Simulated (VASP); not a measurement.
# CaS (Oldhamite): thermal expansion, part 4 of 5

Wanted: volume, bulk modulus and heat capacity of CaS (Oldhamite) against temperature. The start is a cell from a database of measured crystal structures.

VASP 6.6.1; PBEsol; plane waves and PAW (Ca_sv, S).

So far. Step 8 (Static energy at fixed volume, volume scale 1.04): Little changed from the start: no atom moved by 0.005 Å and no cell edge by 0.1 %.

The database entry behind the starting cell differs from later determinations by our own check (0.1 to 0.3 % short, probably kX units), so it need not match the best structure at ambient conditions.

### 10. Static energy at fixed volume, volume scale 0.98

System of this step: CaS (Oldhamite). Symmetry: Fm-3m, No. 225, cubic system. Conventional cell: a = 5.602 Å, b = 5.602 Å, c = 5.602 Å, α = 90.00°, β = 90.00°, γ = 90.00°. Nearest to Ca lie 6 S at 2.80 Å. Nearest to S lie 6 Ca at 2.80 Å. Farther neighbours and most contacts between anions are not listed.

INCAR reads:

```
SYSTEM = CaS
PREC = Accurate
ENCUT = 400
EDIFF = 1E-08
NELM = 100
ISMEAR = 0
SIGMA = 0.05
LREAL = .FALSE.
ALGO = Normal
GGA = PS
NBANDS = 14
LORBIT = 11
LWAVE = .FALSE.
LCHARG = .FALSE.
KPAR = 12
IBRION = 2
NSW = 30
ISIF = 4
EDIFFG = -0.002
```

POSCAR reads:

```
CaS
1.0
    0.0000000000      2.8007785578      2.8007785578
    2.8007785578      0.0000000000      2.8007785578
    2.8007785578      2.8007785578      0.0000000000
Ca S
1 1
Direct
    0.0000000000      0.0000000000      0.0000000000
    0.5000000000      0.5000000000      0.5000000000
```

KPOINTS reads:

```
Automatic mesh
0
Gamma
10 10 10
0 0 0
```

PAW data sets: Ca_sv and S (PBE family, release 64).

Launch:

```bash
mpirun -np 12 vasp_std
```

Output:

```text
[... set-up lines as in an earlier step ...]
 entering main loop
       N       E                     dE             d eps       ncg     rms          rms(c)
DAV:   1     0.947693731670E+02    0.94769E+02   -0.66754E+03  1316   0.887E+02
DAV:   2    -0.705044885483E+01   -0.10182E+03   -0.96857E+02  1640   0.240E+02
DAV:   3    -0.109501147869E+02   -0.38997E+01   -0.38728E+01  1712   0.463E+01
DAV:   4    -0.111350694341E+02   -0.18495E+00   -0.18487E+00  1906   0.902E+00
[...]
DAV:  14    -0.109113895249E+02    0.28521E-07   -0.43116E-09  1022   0.579E-04    0.674E-04
DAV:  15    -0.109113895365E+02   -0.11614E-07   -0.34278E-09   760   0.491E-04    0.245E-04
DAV:  16    -0.109113895420E+02   -0.54395E-08   -0.47533E-10   736   0.179E-04
   1 F= -.10911390E+02 E0= -.10911390E+02  d E =-.109114E+02
[...]
reached required accuracy - stopping structural energy minimisation
```

It took 3 s on 12 MPI ranks of Intel Xeon 6975P-C (Granite Rapids), shared host; peak memory 2 GiB.

From OUTCAR (step 10):

```text
  Total        0.3569775      0.3569775      0.3569775      0.0000000      0.0000000      0.0000000
  in kB       13.0162259     13.0162259     13.0162259      0.0000000      0.0000000      0.0000000
  external PRESSURE =      13.0162259 kB  Pullay stress =       0.0000000 kB

 POSITION                                       TOTAL-FORCE (eV/Angst)
 -----------------------------------------------------------------------------------
      0.00000      0.00000      0.00000         0.000000     -0.000000     -0.000000
      2.80078      2.80078      2.80078         0.000000      0.000000      0.000000
 -----------------------------------------------------------------------------------
    total drift:                                0.000000      0.000000      0.000000

  FREE ENERGIE OF THE ION-ELECTRON SYSTEM (eV)
  ---------------------------------------------------
  free  energy   TOTEN  =       -10.9113895420 eV

  energy  without entropy=      -10.9113895420  energy(sigma->0) =      -10.91138954

[... 2 parts as in an earlier step ...]

[... 2 further parts left out ...]
[key lines of the parts left out:]
E-fermi :   3.2405
```

Little changed from the start: no atom moved by 0.005 Å and no cell edge by 0.1 %.

### 11. Force constants in the supercell, volume scale 0.98

System of this step: CaS (Oldhamite). The cell holds 54 atoms: 27 Ca and 27 S. Its edges and angles: a = 11.883 Å, b = 11.883 Å, c = 11.883 Å, α = 60.0°, β = 60.0°, γ = 60.0°. It derives from CaS (Oldhamite), repeated 3×3×3.

INCAR reads:

```
SYSTEM = CaS
PREC = Accurate
ENCUT = 400
EDIFF = 1E-07
NELM = 100
ISMEAR = 0
SIGMA = 0.05
LREAL = Auto
ALGO = Normal
GGA = PS
LWAVE = .FALSE.
LCHARG = .FALSE.
KPAR = 4
IBRION = 6
NSW = 1
NFREE = 2
POTIM = 0.015
ISIF = 0
ADDGRID = .TRUE.
```

POSCAR reads:

```
CaS
1.0
    0.0000000000      8.4023356734      8.4023356734
    8.4023356734      0.0000000000      8.4023356734
    8.4023356734      8.4023356734      0.0000000000
Ca S
27 27
Direct
    0.0000000000      0.0000000000      0.0000000000
    0.0000000000      0.0000000000      0.3333333333
    0.0000000000      0.0000000000      0.6666666667
    0.0000000000      0.3333333333      0.0000000000
    0.0000000000      0.3333333333      0.3333333333
    0.0000000000      0.3333333333      0.6666666667
    0.0000000000      0.6666666667      0.0000000000
    0.0000000000      0.6666666667      0.3333333333
    0.0000000000      0.6666666667      0.6666666667
    0.3333333333      0.0000000000      0.0000000000
    0.3333333333      0.0000000000      0.3333333333
    0.3333333333      0.0000000000      0.6666666667
    0.3333333333      0.3333333333      0.0000000000
    0.3333333333      0.3333333333      0.3333333333
    0.3333333333      0.3333333333      0.6666666667
    0.3333333333      0.6666666667      0.0000000000
    0.3333333333      0.6666666667      0.3333333333
    0.3333333333      0.6666666667      0.6666666667
    0.6666666667      0.0000000000      0.0000000000
    0.6666666667      0.0000000000      0.3333333333
    0.6666666667      0.0000000000      0.6666666667
    0.6666666667      0.3333333333      0.0000000000
    0.6666666667      0.3333333333      0.3333333333
    0.6666666667      0.3333333333      0.6666666667
    0.6666666667      0.6666666667      0.0000000000
    0.6666666667      0.6666666667      0.3333333333
    0.6666666667      0.6666666667      0.6666666667
    0.1666666667      0.1666666667      0.1666666667
    0.1666666667      0.1666666667      0.5000000000
    0.1666666667      0.1666666667      0.8333333333
    0.1666666667      0.5000000000      0.1666666667
    0.1666666667      0.5000000000      0.5000000000
    0.1666666667      0.5000000000      0.8333333333
    0.1666666667      0.8333333333      0.1666666667
    0.1666666667      0.8333333333      0.5000000000
    0.1666666667      0.8333333333      0.8333333333
    0.5000000000      0.1666666667      0.1666666667
    0.5000000000      0.1666666667      0.5000000000
    0.5000000000      0.1666666667      0.8333333333
    0.5000000000      0.5000000000      0.1666666667
    0.5000000000      0.5000000000      0.5000000000
    0.5000000000      0.5000000000      0.8333333333
    0.5000000000      0.8333333333      0.1666666667
    0.5000000000      0.8333333333      0.5000000000
    0.5000000000      0.8333333333      0.8333333333
    0.8333333333      0.1666666667      0.1666666667
    0.8333333333      0.1666666667      0.5000000000
    0.8333333333      0.1666666667      0.8333333333
    0.8333333333      0.5000000000      0.1666666667
    0.8333333333      0.5000000000      0.5000000000
    0.8333333333      0.5000000000      0.8333333333
    0.8333333333      0.8333333333      0.1666666667
    0.8333333333      0.8333333333      0.5000000000
    0.8333333333      0.8333333333      0.8333333333
```

KPOINTS reads:

```
Automatic mesh
0
Gamma
2 2 2
0 0 0
```

Launch:

```bash
mpirun -np 12 vasp_std
```

Output:

```text
[... set-up lines as in an earlier step ...]
 entering main loop
       N       E                     dE             d eps       ncg     rms          rms(c)
DAV:   1     0.402469315312E+04    0.40247E+04   -0.17829E+05  1566   0.130E+03
DAV:   2     0.839139342481E+02   -0.39408E+04   -0.38316E+04  1755   0.417E+02
DAV:   3    -0.274111065919E+03   -0.35803E+03   -0.35259E+03  2088   0.105E+02
DAV:   4    -0.298772545794E+03   -0.24661E+02   -0.24613E+02  2502   0.262E+01
[...]
DAV:  15    -0.294600756628E+03    0.12705E-05   -0.91164E-07  1548   0.159E-03    0.455E-04
DAV:  16    -0.294600756807E+03   -0.17974E-06   -0.77211E-08  1053   0.574E-04    0.179E-04
DAV:  17    -0.294600756772E+03    0.35019E-07   -0.23866E-08   999   0.361E-04
   1 F= -.29460076E+03 E0= -.29460076E+03  d E =-.515925E-11
[...]
2 F= -.29460010E+03 E0= -.29460010E+03  d E =-.173256E-10
[...]
3 F= -.29460010E+03 E0= -.29460010E+03  d E =-.211426E-24
[...]
4 F= -.29460009E+03 E0= -.29460009E+03  d E =-.111640E-23
[...]
5 F= -.29460008E+03 E0= -.29460008E+03  d E =-.136781E-23
 Finite differences progress:
  Degree of freedom:   2/  2
  Displacement:        2/  2
  Total:               4/  4
```

The job ended after 12 min (12 MPI ranks; peak memory 14 GiB).

From OUTCAR (step 11):

```text
 POSITION                                       TOTAL-FORCE (eV/Angst)
 -----------------------------------------------------------------------------------
      0.00000      0.00000      0.00000         0.000013      0.001293      0.001293
      2.80078      2.80078      0.00000        -0.005814     -0.000000      0.000137
      5.60156      5.60156      0.00000         0.000115      0.001377     -0.001377
      2.80078      0.00000      2.80078        -0.005814      0.000137     -0.000000
      5.60156      2.80078      2.80078        -0.022455     -0.000000     -0.000000
      8.40234      5.60156      2.80078         0.001449      0.002318     -0.000000
      5.60156      0.00000      5.60156         0.000115     -0.001377      0.001377
      8.40234      2.80078      5.60156         0.001449     -0.000000      0.002318
     11.20311      5.60156      5.60156         0.000012     -0.000045     -0.000045
      0.00000      2.80078      2.80078        -0.024519     -0.000000     -0.000000
      2.80078      5.60156      2.80078        -0.005814     -0.000137     -0.000000
      5.60156      8.40234      2.80078         0.001383      0.002402      0.000000
      2.80078      2.80078      5.60156        -0.005814     -0.000000     -0.000137
      5.60156      5.60156      5.60156         0.000115      0.001377      0.001377
[...]
-----------------------------------------------------------------------------------
    total drift:                                0.000084     -0.000000     -0.000003

  FREE ENERGIE OF THE ION-ELECTRON SYSTEM (eV)
  ---------------------------------------------------
  free  energy   TOTEN  =      -294.6000846627 eV

  energy  without entropy=     -294.6000846627  energy(sigma->0) =     -294.60008466

[... 1 part as in an earlier step ...]

[... 2 further parts left out ...]
[key lines of the parts left out:]
E-fermi :   3.3686
```

The vibrational free energy by temperature:

```csv
temperature (K),vibrational free energy (meV/atom)
0,38.1
40,38.0
80,37.1
120,34.2
160,29.2
200,22.3
240,13.6
280,3.47
320,-8.03
360,-20.7
400,-34.5
440,-49.3
480,-65.0
520,-81.5
560,-98.8
600,-117
640,-135
680,-155
720,-175
760,-195
800,-216
840,-238
```

### 12. Static energy at fixed volume, volume scale 1.06

System of this step: CaS (Oldhamite). The structure is cubic, space group Fm-3m (No. 225). The conventional cell has a = 5.750 Å, b = 5.750 Å, c = 5.750 Å, α = 90.00°, β = 90.00°, γ = 90.00°. Ca has 6 S at 2.88 Å nearest. Nearest to S lie 6 Ca at 2.88 Å. Farther neighbours and most contacts between anions are not listed.

INCAR reads:

```
SYSTEM = CaS
PREC = Accurate
ENCUT = 400
EDIFF = 1E-08
NELM = 100
ISMEAR = 0
SIGMA = 0.05
LREAL = .FALSE.
ALGO = Normal
GGA = PS
NBANDS = 14
LORBIT = 11
LWAVE = .FALSE.
LCHARG = .FALSE.
KPAR = 12
IBRION = 2
NSW = 30
ISIF = 4
EDIFFG = -0.002
```

POSCAR reads:

```
CaS
1.0
    0.0000000000      2.8750056516      2.8750056516
    2.8750056516      0.0000000000      2.8750056516
    2.8750056516      2.8750056516      0.0000000000
Ca S
1 1
Direct
    0.0000000000      0.0000000000      0.0000000000
    0.5000000000      0.5000000000      0.5000000000
```

KPOINTS reads:

```
Automatic mesh
0
Gamma
10 10 10
0 0 0
```

Launch:

```bash
mpirun -np 12 vasp_std
```

Output:

```text
[... set-up lines as in an earlier step ...]
 entering main loop
       N       E                     dE             d eps       ncg     rms          rms(c)
DAV:   1     0.917699548655E+02    0.91770E+02   -0.66151E+03  1316   0.881E+02
DAV:   2    -0.702036645449E+01   -0.98790E+02   -0.94461E+02  1628   0.236E+02
DAV:   3    -0.109282542527E+02   -0.39079E+01   -0.38814E+01  1770   0.461E+01
DAV:   4    -0.111233057404E+02   -0.19505E+00   -0.19492E+00  1948   0.900E+00
[...]
DAV:  12    -0.108881119459E+02   -0.17664E-07   -0.18590E-06  1854   0.932E-03    0.299E-03
DAV:  13    -0.108881117938E+02    0.15213E-06   -0.21001E-07  1714   0.389E-03    0.602E-04
DAV:  14    -0.108881117847E+02    0.91036E-08   -0.35677E-09  1060   0.531E-04
   1 F= -.10888112E+02 E0= -.10888112E+02  d E =-.108881E+02
[...]
reached required accuracy - stopping structural energy minimisation
```

The job ended after 3 s (12 MPI ranks; peak memory 2 GiB).

Parts of OUTCAR (step 12):

```text
  Total       -0.9403274     -0.9403274     -0.9403274     -0.0000000     -0.0000000     -0.0000000
  in kB      -31.6988539    -31.6988539    -31.6988539     -0.0000000     -0.0000000     -0.0000000
  external PRESSURE =     -31.6988539 kB  Pullay stress =       0.0000000 kB

 POSITION                                       TOTAL-FORCE (eV/Angst)
 -----------------------------------------------------------------------------------
      0.00000      0.00000      0.00000        -0.000000     -0.000000     -0.000000
      2.87501      2.87501      2.87501         0.000000      0.000000      0.000000
 -----------------------------------------------------------------------------------
    total drift:                                0.000000      0.000000      0.000000

  FREE ENERGIE OF THE ION-ELECTRON SYSTEM (eV)
  ---------------------------------------------------
  free  energy   TOTEN  =       -10.8881117847 eV

  energy  without entropy=      -10.8881117847  energy(sigma->0) =      -10.88811178

[... 2 parts as in an earlier step ...]

[... 2 further parts left out ...]
[key lines of the parts left out:]
E-fermi :   2.7720
```

### 13. Force constants in the supercell, volume scale 1.06

System of this step: CaS (Oldhamite). The cell holds 54 atoms: 27 Ca and 27 S. Cell: a = 12.198 Å, b = 12.198 Å, c = 12.198 Å, α = 60.0°, β = 60.0°, γ = 60.0°. It derives from CaS (Oldhamite), repeated 3×3×3.

INCAR reads:

```
SYSTEM = CaS
PREC = Accurate
ENCUT = 400
EDIFF = 1E-07
NELM = 100
ISMEAR = 0
SIGMA = 0.05
LREAL = Auto
ALGO = Normal
GGA = PS
LWAVE = .FALSE.
LCHARG = .FALSE.
KPAR = 4
IBRION = 6
NSW = 1
NFREE = 2
POTIM = 0.015
ISIF = 0
ADDGRID = .TRUE.
```

POSCAR reads:

```
CaS
1.0
    0.0000000000      8.6250169548      8.6250169548
    8.6250169548      0.0000000000      8.6250169548
    8.6250169548      8.6250169548      0.0000000000
Ca S
27 27
Direct
    0.0000000000      0.0000000000      0.0000000000
    0.0000000000      0.0000000000      0.3333333333
    0.0000000000      0.0000000000      0.6666666667
    0.0000000000      0.3333333333      0.0000000000
    0.0000000000      0.3333333333      0.3333333333
    0.0000000000      0.3333333333      0.6666666667
    0.0000000000      0.6666666667      0.0000000000
    0.0000000000      0.6666666667      0.3333333333
    0.0000000000      0.6666666667      0.6666666667
    0.3333333333      0.0000000000      0.0000000000
    0.3333333333      0.0000000000      0.3333333333
    0.3333333333      0.0000000000      0.6666666667
    0.3333333333      0.3333333333      0.0000000000
    0.3333333333      0.3333333333      0.3333333333
    0.3333333333      0.3333333333      0.6666666667
    0.3333333333      0.6666666667      0.0000000000
    0.3333333333      0.6666666667      0.3333333333
    0.3333333333      0.6666666667      0.6666666667
    0.6666666667      0.0000000000      0.0000000000
    0.6666666667      0.0000000000      0.3333333333
    0.6666666667      0.0000000000      0.6666666667
    0.6666666667      0.3333333333      0.0000000000
    0.6666666667      0.3333333333      0.3333333333
    0.6666666667      0.3333333333      0.6666666667
    0.6666666667      0.6666666667      0.0000000000
    0.6666666667      0.6666666667      0.3333333333
    0.6666666667      0.6666666667      0.6666666667
    0.1666666667      0.1666666667      0.1666666667
    0.1666666667      0.1666666667      0.5000000000
    0.1666666667      0.1666666667      0.8333333333
    0.1666666667      0.5000000000      0.1666666667
    0.1666666667      0.5000000000      0.5000000000
    0.1666666667      0.5000000000      0.8333333333
    0.1666666667      0.8333333333      0.1666666667
    0.1666666667      0.8333333333      0.5000000000
    0.1666666667      0.8333333333      0.8333333333
    0.5000000000      0.1666666667      0.1666666667
    0.5000000000      0.1666666667      0.5000000000
    0.5000000000      0.1666666667      0.8333333333
    0.5000000000      0.5000000000      0.1666666667
    0.5000000000      0.5000000000      0.5000000000
    0.5000000000      0.5000000000      0.8333333333
    0.5000000000      0.8333333333      0.1666666667
    0.5000000000      0.8333333333      0.5000000000
    0.5000000000      0.8333333333      0.8333333333
    0.8333333333      0.1666666667      0.1666666667
    0.8333333333      0.1666666667      0.5000000000
    0.8333333333      0.1666666667      0.8333333333
    0.8333333333      0.5000000000      0.1666666667
    0.8333333333      0.5000000000      0.5000000000
    0.8333333333      0.5000000000      0.8333333333
    0.8333333333      0.8333333333      0.1666666667
    0.8333333333      0.8333333333      0.5000000000
    0.8333333333      0.8333333333      0.8333333333
```

KPOINTS reads:

```
Automatic mesh
0
Gamma
2 2 2
0 0 0
```

Launch:

```bash
mpirun -np 12 vasp_std
```

Output:

```text
[... set-up lines as in an earlier step ...]
 entering main loop
       N       E                     dE             d eps       ncg     rms          rms(c)
DAV:   1     0.393003885919E+04    0.39300E+04   -0.17736E+05  1566   0.129E+03
DAV:   2     0.619132097614E+02   -0.38681E+04   -0.37615E+04  1791   0.408E+02
DAV:   3    -0.274851024322E+03   -0.33676E+03   -0.33351E+03  2061   0.102E+02
DAV:   4    -0.298445762630E+03   -0.23595E+02   -0.23549E+02  2556   0.260E+01
[...]
DAV:  15    -0.293978155263E+03    0.94780E-06   -0.13393E-06  1881   0.188E-03    0.796E-04
DAV:  16    -0.293978155403E+03   -0.14053E-06   -0.90329E-08  1170   0.543E-04    0.547E-04
DAV:  17    -0.293978155339E+03    0.64152E-07   -0.20438E-08   999   0.338E-04
   1 F= -.29397816E+03 E0= -.29397816E+03  d E =-.979041E-21
[...]
2 F= -.29397765E+03 E0= -.29397765E+03  d E =-.226066E-19
[...]
3 F= -.29397765E+03 E0= -.29397765E+03  d E =-.333762E-19
[...]
4 F= -.29397763E+03 E0= -.29397763E+03  d E =-.422052E-19
[...]
5 F= -.29397763E+03 E0= -.29397763E+03  d E =-.417233E-19
 Finite differences progress:
  Degree of freedom:   2/  2
  Displacement:        2/  2
  Total:               4/  4
```

The job ended after 12 min (12 MPI ranks; peak memory 14 GiB; 2.3 h of CPU time).

OUTCAR, selected parts (step 13):

```text
 POSITION                                       TOTAL-FORCE (eV/Angst)
 -----------------------------------------------------------------------------------
      0.00000      0.00000      0.00000         0.000044      0.001339      0.001339
      2.87501      2.87501      0.00000        -0.006340      0.000000      0.000052
      5.75001      5.75001      0.00000         0.000101      0.001381     -0.001381
      2.87501      0.00000      2.87501        -0.006340      0.000052     -0.000000
      5.75001      2.87501      2.87501        -0.012797      0.000000     -0.000000
      8.62502      5.75001      2.87501         0.001375      0.002205     -0.000000
      5.75001      0.00000      5.75001         0.000101     -0.001381      0.001381
      8.62502      2.87501      5.75001         0.001375      0.000000      0.002205
     11.50002      5.75001      5.75001         0.000074     -0.000025     -0.000025
      0.00000      2.87501      2.87501        -0.014484      0.000000     -0.000000
      2.87501      5.75001      2.87501        -0.006340     -0.000052     -0.000000
      5.75001      8.62502      2.87501         0.001341      0.002254     -0.000000
      2.87501      2.87501      5.75001        -0.006340      0.000000     -0.000052
      5.75001      5.75001      5.75001         0.000101      0.001381      0.001381
[...]
-----------------------------------------------------------------------------------
    total drift:                               -0.000581     -0.000000     -0.000003

  FREE ENERGIE OF THE ION-ELECTRON SYSTEM (eV)
  ---------------------------------------------------
  free  energy   TOTEN  =      -293.9776345280 eV

  energy  without entropy=     -293.9776345280  energy(sigma->0) =     -293.97763453

[... 1 part as in an earlier step ...]

[... 2 further parts left out ...]
[key lines of the parts left out:]
E-fermi :   2.7650
```

The vibrational free energy by temperature:

```csv
temperature (K),vibrational free energy (meV/atom)
0,33.5
40,33.4
80,32.2
120,28.6
160,22.8
200,14.8
240,5.07
280,-6.23
320,-18.9
360,-32.8
400,-47.8
440,-63.8
480,-80.7
520,-98.4
560,-117
600,-136
640,-156
680,-177
720,-198
760,-220
800,-242
840,-265
```

(Continued in part 5 of 5.)

[Lines on the potential files, build, host, timing and source positions are cut from VASP's logs without a mark.]

[Logs are printed without paths, hosts, clocks, repeated set-up lines and the standing remarks that a program may print on its own settings, such as how far it seeks lower states.]

[Hosts, paths, dates, database ids (printed as entryN), source tags and the programs' standing remarks are cut or masked in the printed files.]

[In band tables of VASP the shares of atoms and orbitals are scaled to a sum of 1 inside the atoms' spheres.]
